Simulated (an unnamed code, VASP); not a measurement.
# SnSb (Stistaite) in two plane-wave programs, part 2 of 2

Aim: how closely do two programs agree when they are given the same cell, functional and k mesh? Of the first pair: The cell is taken from a series of runs on this material, whose earlier steps may have relaxed, scaled, displaced or heated it; both programs get it as it stands.

VASP 6.6.1 and the unnamed code.

So far: Set-up; VASP: relaxation of cell and atoms, PBEsol, pair 1; the unnamed code: relaxation of cell and atoms, PBEsol, pair 1; Differences.

**5. The unnamed code: relaxation of cell and atoms, PBEsol, pair 2**

Level of this step: the unnamed code beside VASP: Kohn-Sham DFT, plane waves, PBEsol (unnamed code).

The relaxed volume is the usual yardstick between codes: in a stiff, nearly cubic crystal its relative difference is about their pressure difference at one cell divided by the bulk modulus.

The two relaxations start from unlike cells of this crystal, so only their ends are compared.

input.yaml reads:

```yaml
crystal:
  lattice:
    - [2.1534146819, 1.2432745463, 3.5737473948]
    - [-2.1534146819, 1.2432745463, 3.5737473948]
    - [0.0, -2.4865490925, 3.5737473948]
  atoms:
    - { symbol: Sn, position: [0.0, 0.0, 0.0] }
    - { symbol: Sb, position: [0.5, 0.5, 0.5] }
kpoints:
  mp_grid: { grid: [9, 9, 9] }
hamiltonian:
  xc: pbesol
scf:
  occupations: { method: gaussian, width: 0.1 }
output:
  forces: true
  stress: true
  eigenvalues: true
relax:
  adjacent_minimum: "off"
  f_tol: 0.005
  max_steps: 80
  cell: { stress_tol: 0.05 }
```

Launch:

```sh
$ dft run input.yaml --threads 4 --pin off --max-ram 10240MiB --backend cpu --events-out ev --progress --plain --runs-dir out
```

Numbers of over 12 decimals in the logs are rounded to 6 here.

What it wrote:

```text
[...]
Crystal: 2 atoms, lattice volume = 57.408 Å³
Basis set: ecut = 420 eV, 1115 PW (Γ), exchange–correlation on 60×60×60 points (8 copies of the dense FFT grid, shifted against one another)
Bands: 19, of which v1, the nominal top of the filled ones, is band 15 counted from 1 (14 counted from 0)
Symmetry: 12 space group operations
[...]
k-points: 85 of 729
[...]
k-point 84: bands = [... 11 lower, 2.1938, 8.5166, 9.5026, 10.3563, 11.8824, 12.5065, 13.7164, 18.5017]
--- Relaxed structure (5 steps of the walk, 5 accepted, 1 SCFs on fresh bases) ---
[...]
cell:  # Å, volume = 56.3833 Å³
    - [2.149581, 1.241061, 3.522512]
    - [-2.149581, 1.241061, 3.522512]
    - [0, -2.482122, 3.522512]
  atoms:
    - { symbol: Sn, position: [0, 0, 0] }
    - { symbol: Sb, position: [0.5, 0.5, 0.500000] }
[key lines of the parts left out:]
SCF converged after 5 iterations
Free energy (F): -12357.892724 eV
Fermi energy:    10.209024 eV
P = ⅓ Tr σ = 0.0002 GPa (0.002 kbar)
```

The job ended after 7.9 s (4 threads of Arm Neoverse V1, shared host; peak memory 0.43 GiB).

**6. VASP: relaxation of cell and atoms, PBEsol, pair 2**

Its own start cell and the same functional, mesh and smearing now go to VASP, with its own data sets.

INCAR reads:

```
SYSTEM = SnSb
PREC = Accurate
ENCUT = 500
EDIFF = 1E-07
NELM = 120
ISMEAR = 0
SIGMA = 0.1
LREAL = .FALSE.
ALGO = Normal
GGA = PS
NBANDS = 15
LORBIT = 11
LWAVE = .FALSE.
LCHARG = .FALSE.
ISIF = 3
IBRION = 2
NSW = 80
EDIFFG = -0.005
LASPH = .TRUE.
GGA_COMPAT = .FALSE.
NELMIN = 4
```

POSCAR reads:

```
SnSb
1.0
    2.1531203084      1.2431048539      3.5114703761
   -2.1531203084      1.2431048539      3.5114703761
    0.0000000000     -2.4862087254      3.5114703821
Sn Sb
1 1
Direct
    0.0000000000      0.0000000000      0.0000000000
    0.4999999796      0.4999999796      0.5000001807
```

KPOINTS reads:

```
Automatic mesh
0
Gamma
9 9 9
0 0 0
```

PAW data sets: Sn_d and Sb (PBE family, release 64).

Launch:

```sh
$ mpirun -np 1 vasp_std
```

What it wrote:

```text
[banner, memory and clock lines left out]
running    1 mpi-ranks, on    1 nodes
[...]
[... a notice as in an earlier step ...]

 LDA part: xc-table for (Slater+PW92), standard interpolation
 POSCAR, INCAR and KPOINTS ok, starting setup
[...]
entering main loop
       N       E                     dE             d eps       ncg     rms          rms(c)
DAV:   1     0.112196255875E+03    0.11220E+03   -0.85746E+03  2550   0.139E+03
DAV:   2    -0.164006780839E+00   -0.11236E+03   -0.10967E+03  2795   0.342E+02
DAV:   3    -0.865798271084E+01   -0.84940E+01   -0.84331E+01  3271   0.865E+01
DAV:   4    -0.886604144211E+01   -0.20806E+00   -0.20801E+00  2916   0.148E+01
[...]
DAV:  11    -0.884520335982E+01   -0.38391E-06   -0.67357E-07  3315   0.838E-03    0.269E-03
DAV:  12    -0.884520302798E+01    0.33184E-06   -0.11286E-07  2255   0.517E-03    0.724E-04
DAV:  13    -0.884520308571E+01   -0.57730E-07   -0.18835E-08  1982   0.118E-03
   1 F= -.88452031E+01 E0= -.88409389E+01  d E =-.884520E+01
[...]
N       E                     dE             d eps       ncg     rms          rms(c)
DAV:   1    -0.884529725372E+01   -0.94226E-04   -0.19949E-03  3250   0.725E-01    0.522E-02
DAV:   2    -0.884522483189E+01    0.72422E-04   -0.12493E-04  3313   0.193E-01    0.234E-02
DAV:   3    -0.884520615595E+01    0.18676E-04   -0.49620E-05  3313   0.112E-01    0.336E-03
DAV:   4    -0.884520512131E+01    0.10346E-05   -0.18675E-06  2956   0.145E-02    0.163E-03
DAV:   5    -0.884520454291E+01    0.57841E-06   -0.10928E-07  2194   0.374E-03    0.488E-04
DAV:   6    -0.884520445066E+01    0.92243E-07   -0.40966E-08  1821   0.311E-03
   2 F= -.88452045E+01 E0= -.88409378E+01  d E =-.136495E-05
 trial-energy change:   -0.000001  1 .order   -0.000002   -0.000008    0.000003
 step:   0.5716(harm=  0.7121)  dis= 0.00000  next Energy=    -8.845205 (dE=-0.218E-05)
 reached required accuracy - stopping structural energy minimisation
```

Hardware: 1 MPI rank of Intel Xeon Platinum 8375C at 2.90GHz (Ice Lake), shared host.

Parts of OUTCAR (step 6):

```text
  Total       -0.0058416     -0.0058416     -0.0023540      0.0000000     -0.0000000      0.0000000
  in kB       -0.1658413     -0.1658413     -0.0668284      0.0000000     -0.0000000      0.0000000
  external PRESSURE =      -0.1328370 kB  Pullay stress =       0.0000000 kB

 POSITION                                       TOTAL-FORCE (eV/Angst)
 -----------------------------------------------------------------------------------
      2.15360     -1.24338      7.02516         0.000000      0.000000      0.000000
      0.00000     -0.00000      5.26887        -0.000000     -0.000000     -0.000000
 -----------------------------------------------------------------------------------
    total drift:                                0.000000      0.000051     -0.000050

  FREE ENERGIE OF THE ION-ELECTRON SYSTEM (eV)
  ---------------------------------------------------
  free  energy   TOTEN  =        -8.8452044507 eV

  energy  without entropy=       -8.8366712361  energy(sigma->0) =       -8.84093784

[... 2 parts as in an earlier step ...]

[... 2 further parts left out ...]
[key lines of the parts left out:]
E-fermi :   7.3709
```

**7. Side by side**

What differs besides the data sets and the points named for the pairs above, as far as they apply: the data sets hold 29 valence electrons in the unnamed code (on its default PAW (the set named soft_2) files) and 19 in VASP. Total energies have different zeros and are not compared.

The two programs side by side:

| quantity | unnamed code | VASP | difference |
| --- | --- | --- | --- |
| volume (Å³) | 56.38 | 56.44 | -0.09 % |
| edge a after relaxation, in the typed setting (Å) | 4.309 | 4.304 | +0.13 % |

Found at a tolerance of 0.01 Å, the end structures differ in symmetry: R-3m in the unnamed code, Fm-3m in VASP; the atoms lie within 0.05 Å of each other, which can come from where the walks stopped or from unlike electronic states.

**8. Summary of results**

| Property | Result |
| --- | --- |
| difference in volume (relaxation of cell and atoms, PBEsol, pair 1) | -0.10 % |
| difference in edge a after relaxation, in the typed setting (relaxation of cell and atoms, PBEsol, pair 2) | 0.13 % |

**Reading.** The difference in edge a after relaxation, in the typed setting is 0.13 % (relaxation of cell and atoms, PBEsol, pair 2), within the 1.2 % picked in this series as the mark of a large difference, as far as the stopping tolerances let one tell. The data sets hold unlike numbers of valence electrons (29 in the unnamed code and 19 in VASP), so part of the differences may come from the potentials. Such differences can come from data sets, numerical settings and the points named under the comparisons, not from the functional's error against experiment.

[Lines on the potential files, build, host, timing and source positions are cut from VASP's logs without a mark.]

[Logs are printed without paths, hosts, clocks, repeated set-up lines and the standing remarks that a program may print on its own settings, such as how far it seeks lower states.]

[Hosts, paths, dates, database ids (printed as entryN), source tags and the programs' standing remarks are cut or masked in the printed files.]

[VASP runs that did not converge can be left out without a line of their own.]
